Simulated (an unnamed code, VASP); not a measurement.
# NiSe (Sederholmite) in two plane-wave programs

One calculation is typed for both programs; each brings its own data sets and cutoff. How far apart do they land?

Method: plane waves, with VASP 6.6.1 beside it; single point at PBEsol, in the unnamed code.

## Step 1: Starting point

Symmetry: P6_3/mmc, No. 194, hexagonal system. The conventional cell has a = 3.661 Å, b = 3.661 Å, c = 5.356 Å, α = 90.00°, β = 90.00°, γ = 120.00°. Se has 6 Ni at 2.50 Å nearest. Ni has 6 Se at 2.50 Å and 2 Ni at 2.68 Å nearest. Farther neighbours and most contacts between anions are not listed.

Structure file:

```cif
data_structure
_symmetry_space_group_name_H-M 'P6_3/mmc'
_symmetry_Int_Tables_number 194
_cell_length_a 3.6613
_cell_length_b 3.6613
_cell_length_c 5.3562
_cell_angle_alpha 90.000
_cell_angle_beta 90.000
_cell_angle_gamma 120.000
_cell_volume 62.18
loop_
_atom_site_label
_atom_site_type_symbol
_atom_site_symmetry_multiplicity
_atom_site_Wyckoff_symbol
_atom_site_fract_x
_atom_site_fract_y
_atom_site_fract_z
_atom_site_occupancy
Se1 Se 2 c 0.66667 0.33333 0.75000 1
Ni1 Ni 2 a 0.00000 0.00000 0.50000 1
```

## Step 2: unnamed code: single point, PBEsol

The unnamed code runs on its default PAW (the set named soft_2) files.

With cell and atoms fixed, the geometry can't cause a difference; cores, projectors, grids and the points listed under the comparison can.

Contents of input.yaml:

```yaml
crystal:
  lattice:
    - [3.6613, 0.0, 0.0]
    - [-1.83065, 3.1707788109, 0.0]
    - [0.0, 0.0, 5.3562]
  atoms:
    - { symbol: Se, position: [0.6666666667, 0.3333333333, 0.75] }
    - { symbol: Se, position: [0.3333333333, 0.6666666667, 0.25] }
    - { symbol: Ni, position: [0.0, 0.0, 0.5], spin: 1.0 }
    - { symbol: Ni, position: [0.0, 0.0, 0.0], spin: -1.0 }
hamiltonian:
  xc: pbesol
  pseudopotentials: { kind: paw }
magnetization:
  spin_polarized: true
kpoints:
  mp_grid: { grid: [9, 9, 4] }
scf:
  occupations: { method: gaussian, width: 0.05 }
  n_extra_bands: 8
output:
  forces: true
  stress: true
  eigenvalues: true
```

Command:

```console
dft run input.yaml --threads 2 --pin off --max-ram 4608MiB --backend cpu --events-out ev --progress --plain --runs-dir out
```

Numbers of over 12 decimals in the logs are rounded to 6 here.

The program printed:

```text
scf.n_extra_bands = 8 over 34 filled bands (N_el = 68.0): the run solves 42 bands
Engine: dft, aarch64-unknown-linux-gnu
Pseudopotentials: kind: paw
Pseudopotential: Se, paw, valence charge 16, recommended cutoff 420 eV (normal), Se.paw
Pseudopotential: Ni, paw, valence charge 18, recommended cutoff 420 eV (normal), Ni.paw
Functional definition: PBEsol
  exchange = pbesol_x
  correlation = pbesol_c
Crystal: 4 atoms, lattice volume = 62.181 Å³
Basis set: ecut = 420 eV, 1193 PW (Γ), exchange–correlation on 50×50×72 points (8 copies of the dense FFT grid, shifted against one another)
Bands: 42, of which v1, the nominal top of the filled ones, is band 34 counted from 1 (33 counted from 0)
Symmetry: 12 space group operations
Space group: P-3m1 (ITA 164), of the structure as read, at distance tolerance 4.0e-5 Å
Magnetic group: BNS 194.269 (UNI 1499), of the structure as read, at distance tolerance 4.0e-5 Å
k-points: 43 of 324
Non-local potential: Se, projectors of the file, l = 0: 2, l = 1: 2, l = 2: 3, l = 3: 1
Non-local potential: Ni, projectors of the file, l = 0: 3, l = 1: 2, l = 2: 3, l = 3: 1
PAW form: soft (Blöchl's): semilocal exchange-correlation on the pseudo side does not see the compensation charge
PAW frozen core: Se, regenerated for the run's functional, and the local potential with it (the file was generated under x = pbe(κ = 0.804, μ = 0.219515), c = pbe(β = 0.066725))
PAW frozen core: Ni, regenerated for the run's functional, and the local potential with it (the file was generated under x = pbe(κ = 0.804, μ = 0.219515), c = pbe(β = 0.066725))
PAW one-centre angular grid: Se, 590 points (default); XC on 64 Gauss nodes
PAW one-centre angular grid: Ni, 590 points (default); XC on 64 Gauss nodes
Initial density: superposition of atomic densities (chi_scale 0.1, normalization cell)
Starting moments: Σ|m| = 2 μB on 2 of 4 sites
Starting magnetic order: altermagnet, g-wave, bulk spin-momentum locking; spin-degenerate planes through Γ normal to [0 0 1], [1 -1 0], [1 2 0], [2 1 0] of the run's lattice
Initial wavefunctions: pseudopotential atomic-orbital guess
Functional: x = pbesol(κ = 0.804, μ = 0.123457), c = pbesol(β = 0.046)
iter 1 solved again at ethr=1.21e-3 eV; its pass at ethr=3.10e-3 eV (dr2=8.25e-1 eV) is discarded
SCF iter   1: F=—  HF=-22455.712818 eV  |F-HF|=—  |Δ(HF+E_count)|=         —  Δρ=5.36e-2 (↑5.36e-2 ↓5.36e-2)  dr2=8.29e-1  dr2_m=1.34e0  M=-0.000 μB ∫|m|=0.825 μB  β_m=0.30  ethr=1.21e-3  ⟨swp⟩=1.2  Hψ=16493  notcnv=0
Mixer restart at iter 1: flushing history
preconditioner: auto → Kerker (q_TF=auto, 2.769 Å⁻¹)  [metal: Δε(μ)=0.032 eV  Ē_g=8.927 eV  σ=0.050 eV  W_gap=0.32  n_scr=22 (ndim 8)  ℏωp=26.6 eV  f_vac=0.000  D(μ)=3.58/eV (n_scr^D=34)]
spin=Collinear: Kerker preconditioning applied to the charge; magnetization (m = ρ↑ − ρ↓) channel mixes plain (no charge-response kernel on spin).
SCF iter   2: F=—  HF=-22457.227735 eV  |F-HF|=—  |Δ(HF+E_count)|=    1.51e0  Δρ=4.88e-2 (↑4.88e-2 ↓4.88e-2)  dr2=8.90e-1  dr2_m=1.13e0  M=0.000 μB ∫|m|=0.590 μB  β_m=0.43  ethr=1.21e-3  ⟨swp⟩=2.0  Hψ=4378  notcnv=0
SCF iter   3: F=—  HF=-22459.475581 eV  |F-HF|=—  |Δ(HF+E_count)|=    2.25e0  Δρ=1.70e-2 (↑1.70e-2 ↓1.70e-2)  dr2=1.54e-1  dr2_m=1.27e-1  M=-0.000 μB ∫|m|=0.176 μB  β_m=0.63  ethr=1.21e-3  ⟨swp⟩=3.0  Hψ=7747  notcnv=0  defer=240
SCF iter   4: F=—  HF=-22459.483414 eV  |F-HF|=—  |Δ(HF+E_count)|=   7.83e-3  Δρ=1.08e-2 (↑1.08e-2 ↓1.08e-2)  dr2=3.00e-1  dr2_m=3.86e-4  M=0.000 μB ∫|m|=0.045 μB  β_m=0.53  ethr=2.27e-4  ⟨swp⟩=2.9  Hψ=7773  notcnv=0  defer=244
SCF iter   5: F=—  HF=-22459.430910 eV  |F-HF|=—  |Δ(HF+E_count)|=   5.25e-2  Δρ=4.79e-3 (↑4.78e-3 ↓4.79e-3)  dr2=2.37e-2  dr2_m=6.40e-3  M=-0.000 μB ∫|m|=0.047 μB  β_m=0.76  ethr=2.27e-4  ⟨swp⟩=2.3  Hψ=4931  notcnv=0  defer=244
SCF iter   6: F=—  HF=-22459.421839 eV  |F-HF|=—  |Δ(HF+E_count)|=   9.07e-3  Δρ=6.71e-3 (↑6.70e-3 ↓6.71e-3)  dr2=6.89e-2  dr2_m=2.56e-3  M=-0.000 μB ∫|m|=0.027 μB  β_m=0.88  ethr=3.49e-5  ⟨swp⟩=2.0  Hψ=5854  notcnv=0  defer=244
SCF iter   7: F=—  HF=-22459.427554 eV  |F-HF|=—  |Δ(HF+E_count)|=   5.71e-3  Δρ=6.09e-4 (↑6.09e-4 ↓5.82e-4)  dr2=8.54e-4  dr2_m=2.11e-5  M=0.000 μB ∫|m|=0.004 μB  β_m=0.94  ethr=3.49e-5  ⟨swp⟩=2.0  Hψ=6205  notcnv=0  defer=244
SCF iter   8: F=—  HF=-22459.427536 eV  |F-HF|=—  |Δ(HF+E_count)|=   1.82e-5  Δρ=5.58e-4 (↑3.17e-4 ↓5.58e-4)  dr2=2.41e-4  dr2_m=4.49e-5  M=-0.000 μB ∫|m|=0.007 μB  β_m=0.86  ethr=1.26e-6  ⟨swp⟩=2.9  Hψ=6471  notcnv=0  defer=242
SCF iter   9: F=—  HF=-22459.427554 eV  |F-HF|=—  |Δ(HF+E_count)|=   1.84e-5  Δρ=6.27e-4 (↑6.27e-4 ↓2.47e-4)  dr2=2.81e-4  dr2_m=3.67e-5  M=0.000 μB ∫|m|=0.005 μB  β_m=0.63  ethr=3.54e-7  ⟨swp⟩=2.0  Hψ=6362  notcnv=0  defer=242
SCF iter  10: F=—  HF=-22459.427522 eV  |F-HF|=—  |Δ(HF+E_count)|=   3.21e-5  Δρ=1.23e-4 (↑1.05e-4 ↓1.23e-4)  dr2=3.14e-6  dr2_m=6.65e-6  M=-0.000 μB ∫|m|=0.003 μB  β_m=0.65  ethr=3.54e-7  ⟨swp⟩=2.0  Hψ=4469  notcnv=0  defer=242
SCF iter  11: F=—  HF=-22459.427520 eV  |F-HF|=—  |Δ(HF+E_count)|=   2.75e-6  Δρ=6.72e-5 (↑6.72e-5 ↓5.54e-5)  dr2=4.59e-6  dr2_m=1.04e-6  M=-0.000 μB ∫|m|=0.002 μB  β_m=0.82  ethr=4.62e-9  ⟨swp⟩=2.0  Hψ=5906  notcnv=0  defer=242
SCF iter  12: F=—  HF=-22459.427524 eV  |F-HF|=—  |Δ(HF+E_count)|=   4.86e-6  Δρ=3.87e-5 (↑3.87e-5 ↓3.82e-5)  dr2=3.18e-6  dr2_m=1.03e-8  M=-0.000 μB ∫|m|=0.000 μB  β_m=0.76  ethr=4.62e-9  ⟨swp⟩=2.0  Hψ=4805  notcnv=0  defer=242
SCF iter  13: F=—  HF=-22459.427524 eV  |F-HF|=—  |Δ(HF+E_count)|=   7.17e-7  Δρ=2.30e-5 (↑2.30e-5 ↓2.29e-5)  dr2=8.74e-7  dr2_m=1.40e-9  M=-0.000 μB ∫|m|=0.000 μB  β_m=0.72  ethr=4.62e-9  ⟨swp⟩=2.0  Hψ=4779  notcnv=0  defer=242
SCF iter  14: F=—  HF=-22459.427524 eV  |F-HF|=—  |Δ(HF+E_count)|=   2.00e-7  Δρ=6.62e-6 (↑6.60e-6 ↓6.62e-6)  dr2=7.72e-8  dr2_m=1.03e-10  M=-0.000 μB ∫|m|=0.000 μB  β_m=0.86  ethr=1.28e-9  ⟨swp⟩=2.0  Hψ=4350  notcnv=0  defer=242
SCF iter  15: F=—  HF=-22459.427524 eV  |F-HF|=—  |Δ(HF+E_count)|=   3.13e-8  Δρ=1.35e-6 (↑1.27e-6 ↓1.35e-6)  dr2=3.45e-9  dr2_m=6.07e-12  M=-0.000 μB ∫|m|=0.000 μB  β_m=0.79  ethr=1.13e-10  ⟨swp⟩=2.0  Hψ=4450  notcnv=0  defer=242
SCF iter  16: F=-22459.427524 eV  HF=-22459.427524 eV  |F-HF|=1.80e-9  |Δ(HF+E_count)|=  9.71e-10  Δρ=9.76e-7 (↑9.76e-7 ↓9.71e-7)  dr2=1.98e-9  dr2_m=4.85e-14  M=-0.000 μB ∫|m|=0.000 μB  ethr=5.08e-12  ⟨swp⟩=7.2  Hψ=12762  notcnv=0
SCF 1 converged in 16 iterations: F = -22459.427524 eV  dr2 = 1.98e-9
  greatest PAW one-centre occupation: 1.001 electrons in one spin orbital (limit 2), on the Ni atom at site 3 (counted from 0), in its partial waves of l = 1
WARN: the starting moments were not kept: the SCF closed with an absolute magnetisation of 4.0e-7 μB, where they sum to 2 μB in size (2 sites). That is at most 0.1 of that sum. Measured as dr2_m measures the in/out step, that magnetisation stands 1.9e-13 eV from none, at or under the dr2_threshold of 1.0e-7 eV: it is no larger than a step whose dr2_m would equal this threshold. The system may hold no moment; this SCF [...]
SCF converged after 16 iterations
Magnetization: -0.0000 μB (34.0000 up, 34.0000 down)
Absolute magnetization: 0.0000 μB (∫|ρ↑−ρ↓|, with the PAW one-centre terms)
Spin contamination: 0.0000 ħ² per cell (⟨S²⟩ above its minimum at these occupations)
Per-site moments (μB) at R_I (Å): [(4.793062058173379e-10, 1.032192), (4.793066587521833e-10, 1.032192), (1.2681927447541453e-7, 1.032192), (-2.0724484903151077e-7, 1.032192)]
Free energy (F): -22459.427524 eV
Harris-Foulkes:  -22459.427524 eV  (|F-HF|=1.80e-9)
Internal energy: -22459.423463 eV  (E = F + TS)
E sigma→0 (E₀):  -22459.425493 eV
Entropy (-TS):   -0.004061 eV (-1.015 meV/atom)
Fermi energy:    13.913005 eV
--- Per-component energies (eV) ---
  E_band       = -1332.537260
  E_kinetic    = 803.817369
  E_local      = -12142.887440  (includes V_loc(G=0)·N_el)
  E_nonlocal   = 105.538361
  E_hartree    = 5475.498351
  E_xc         = -373.926143
  E_vxc        = -412.749230  (∫ρ·V_xc dr)
  E_paw        = -6939.784251  (= ΣΔE_a)
  E_vpaw       = -637.253221  (= ΣTr[D̂ρ^β])
  E_aug_tail   = -0.000187  (compensation charges beyond the density's cutoff)
  E_ewald      = -9390.091001
  E_core_change = 2.411479  (= ΣΔE_core)
  E_smearing   = -0.004061  (= −TS)
  E_closure    = -0.000000  (closes the sum)
  Σ components = -22459.427524   (vs F -22459.427524, Δ=0.00e0)
--- Forces (eV/Å), atoms counted from 1 ---
  atom   1  Se     0.00000000    -0.00000000     0.00001007
  atom   2  Se    -0.00000000     0.00000000    -0.00001007
  atom   3  Ni     0.00000000    -0.00000000     0.00000000
  atom   4  Ni     0.00000000    -0.00000000     0.00000000
  max |Σ_I F_I| component: 4.63e-18 eV/Å
--- Stress (GPa, compression-positive) ---
       -5.254226      -0.000000      -0.000000
        0.000000      -5.254226      -0.000000
       -0.000000       0.000000      -8.875829
  P = ⅓ Tr σ = -6.4614 GPa (-64.614 kbar)
--- Band table (eV; the first three rows and the last of 86) ---
  k-point 0 ↑: bands = [... 30 lower, 12.6276, 12.6276, 13.6679, 13.8895, 15.4296, 15.4296, 16.8223, 17.1245, ... 4 higher]
  k-point 1 ↑: bands = [... 30 lower, 12.6619, 13.2110, 13.6065, 13.6065, 15.2382, 15.2382, 17.4126, 18.1836, ... 4 higher]
  k-point 2 ↑: bands = [... 30 lower, 12.4462, 12.4462, 14.6163, 14.6163, 14.6163, 14.6163, 18.4770, 18.4770, ... 4 higher]
  k-point 42 ↓: bands = [... 30 lower, 12.5651, 12.5651, 12.7648, 12.7648, 15.4509, 15.4509, 19.3756, 19.3756, ... 4 higher]
```

It took 48 s on 2 threads of Arm Neoverse N1, shared host; peak memory 0.56 GiB.

The run ends at a pressure of -6.46 GPa.

[end of part 1 of 2]

[Lines on the potential files, build, host, timing and source positions are cut from VASP's logs without a mark.]

[Logs are printed without paths, hosts, clocks, repeated set-up lines and the standing remarks that a program may print on its own settings, such as how far it seeks lower states.]

[Hosts, paths, dates, database ids (printed as entryN), source tags and the programs' standing remarks are cut or masked in the printed files.]
